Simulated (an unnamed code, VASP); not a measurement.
**One calculation of Li2Pt, two programs**

Contents of INCAR:

```
PREC = Accurate ; ENCUT = 520
EDIFF = 1E-8 ; ISMEAR = -1
SIGMA = 0.03 ; LREAL = False
LASPH = True ; NELM = 60
ALGO = Normal ; ISIF = 2
LWAVE = False ; LCHARG = False
LEFG = True ; NBANDS = 15
```

The input KPOINTS:

```
Automatic mesh
0
Gamma
  9 9 12
```

POSCAR

```
Li2Pt
1.0
    4.1859989866      0.0000000000      0.0000000000
   -2.0929994933      3.6251814627      0.0000000000
    0.0000000000      0.0000000000      2.6077800000
Li Pt
2 1
Direct
    0.3333333333      0.6666666667      0.5000000000
    0.6666666667      0.3333333333      0.5000000000
    0.0000000000      0.0000000000      0.0000000000
```

Input for the unnamed code:

```yaml
crystal:
  lattice:
    - [4.1859989866, 0.0, 0.0]
    - [-2.0929994933, 3.6251814627, 0.0]
    - [0.0, 0.0, 2.60778]
  atoms:
    - { symbol: Li, position: [0.3333333333, 0.6666666667, 0.5] }
    - { symbol: Li, position: [0.6666666667, 0.3333333333, 0.5] }
    - { symbol: Pt, position: [0.0, 0.0, 0.0] }
kpoints:
  mp_grid: { grid: [9, 9, 12] }
scf:
  occupations: { method: fermi_dirac, width: 0.03 }
hamiltonian:
  xc: lda
  pseudopotentials: { kind: paw }
output:
  forces: true
  stress: true
  eigenvalues: true
  efg: { contact_densities: true }
```

Change from the starting cell: zz strain of -2 %, PAW files.

Alike in both runs: task electric field gradients; functional LDA; k mesh 9 × 9 × 12; occupations fermi-dirac, width 0.03 eV; no spin polarisation.

|  | VASP | unnamed code |
| --- | --- | --- |
| version | VASP 6.6.1 | unnamed code |
| potentials or method | VASP PAW LDA potentials, release 64 (Li_sv, Pt) | PAW with the unnamed code's default frozen-core files, scalar-relativistic |
| plane-wave cutoff (eV) | 520 | 420 |
| valence electrons in the cell | 16 | 24 |

```csv
,VASP,unnamed code,unnamed code less VASP
Vzz of the field gradient on the site that differs most (V/Å²),-298.0,-204.4,+93.59
```

The two sets of potentials don't hold the same shells in valence. The unnamed code warned: «gradients_without_spin_orbit».

 The runs have no spin-orbit coupling, so splittings on Pt are missing.

Cost of the runs:

|  | unnamed code | VASP |
| --- | --- | --- |
| wall time | 5.8 s | not given |
| run on | 1 thread | 1 core |
| processor | Arm Neoverse V1 | Intel Xeon Platinum 8375C (Ice Lake) |
| launch command | `dft run input.yaml --threads 1 --pin off --max-ram 4096MiB --backend cpu --events-out ev --progress --plain --runs-dir out` | `mpirun -np 1 vasp_std > vasp.out` |

Each time is that of a single run on a host shared with other jobs, which can slow it. A run may also have computed things that aren't shown. The unnamed code was a development build. These times show the scale of the cost.
